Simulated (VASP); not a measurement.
Here is a VASP 6.6.1 calculation.

The input POSCAR:

```
Mg3Ti
1.0
    3.0674040000      0.0000000000      0.0000000000
    0.0000000000      5.0495740000      0.0000000000
    0.0000000000      0.0000000000      5.4746370000
Ti Mg
1 3
Direct
    0.5000000000      0.0000000000      0.1672950000
    0.5000000000      0.5000000000      0.8459570000
    0.0000000000      0.5000000000      0.3230030000
    0.0000000000      0.0000000000      0.6637450000
```

File INCAR.step1:

```
  AGGAC = 0.0
  ALGO = Fast
  EDIFF = 1E-8
  EDIFFG = -0.002
  ENCUT = 580
  GGA = OR
  IBRION = 2
  ISIF = 3
  ISMEAR = 1
  LASPH = True
  LCHARG = False
  LREAL = False
  LUSE_VDW = True
  LWAVE = False
  NELM = 100
  NSW = 40
  PREC = Accurate
  SIGMA = 0.2
```

File INCAR.step2:

```
  AGGAC = 0.0
  ALGO = Fast
  EDIFF = 1E-8
  ENCUT = 580
  GGA = OR
  IBRION = 6
  ISIF = 2
  ISMEAR = 1
  LASPH = True
  LCHARG = False
  LREAL = False
  LUSE_VDW = True
  LWAVE = False
  NELM = 100
  NFREE = 2
  NSW = 1
  POTIM = 0.015
  PREC = Accurate
  SIGMA = 0.2
```

Contents of KPOINTS:

```
k-points
0
Gamma
  7 4 4
```

Potentials or basis: VASP PAW PBE potentials, release 64 (Ti, Mg).

Run with:

```bash
$ cat potpaw_PBE.64/Ti/POTCAR potpaw_PBE.64/Mg/POTCAR > POTCAR
$ cp INCAR.step1 INCAR
$ mpirun -np 1 vasp_std > vasp.out
$ cp CONTCAR POSCAR
$ cp INCAR.step2 INCAR
$ mpirun -np 1 vasp_std > vasp.out
```

Predict the highest phonon frequency at Γ, LO-TO splitting left out.

278 cm⁻¹.

Predict the space group after relaxing (to 0.05 Å).

Pmm2 (No. 25).

Predict the relaxed volume.

20.85 Å³/atom.

What does it give for the relaxed cell?

a = 2.996 Å, b = 4.984 Å, c = 5.586 Å, α = 90.00°, β = 90.00°, γ = 90.00°.

Phonon frequencies in cm⁻¹ (negative: imaginary):
```tsv
q point	frequencies
(0.000, 0.000, 0.000)	0 0 0 80 137 153 173 195 217 221 245 278
```

Caveat: the PAW data sets were made with another functional, which shifts forces and pressure a little.

The optPBE-vdW phonon run behind this took 31 min (wall time) on one MPI rank of Intel Xeon 6975P-C (Granite Rapids). The host was shared with other jobs, which can slow a run.
